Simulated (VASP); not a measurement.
Consider the following.

```
CELL_PARAMETERS angstrom
      0.00000     2.57000     2.57000
      2.57000     0.00000     2.57000
      2.57000     2.57000     0.00000
ATOMIC_POSITIONS crystal
  Be 0.00000 0.00000 0.00000
  Se 0.25000 0.25000 0.25000
```

Computed with MS2 meta-GGA, VASP's PBE PAW potentials (set 64) (plane waves; VASP 6.6.1). Run with 520 eV cut-off, 10×10×10 Γ-centred mesh, tetrahedra with Blöchl corrections, potentials Be Se.

Question: Give the energies of bands 2 to 7 at the high-symmetry points, in eV from the valence-band maximum.

Answer: 
| band | Γ | X | U | L | W |
|---|---|---|---|---|---|
| 2 | 0.00 | -5.13 | -4.71 | -5.74 | -4.48 |
| 3 | 0.00 | -2.64 | -3.99 | -1.07 | -3.77 |
| 4 | 0.00 | -2.64 | -2.20 | -1.07 | -3.26 |
| 5 | 5.22 | 3.10 | 4.25 | 5.00 | 6.54 |
| 6 | 5.68 | 4.67 | 7.35 | 6.62 | 7.82 |
| 7 | 5.68 | 12.79 | 10.60 | 6.62 | 8.00 |

The gap is indirect, 3.10 eV, from the valence maximum at Γ to the conduction minimum at X.

Measured: gap 4.00 eV (computed value off by -0.90 eV), as given by Das et al., (2018), arXiv:1807.05623.

The compound is BeSe in the zinc blende structure. The cell was not relaxed at this level.
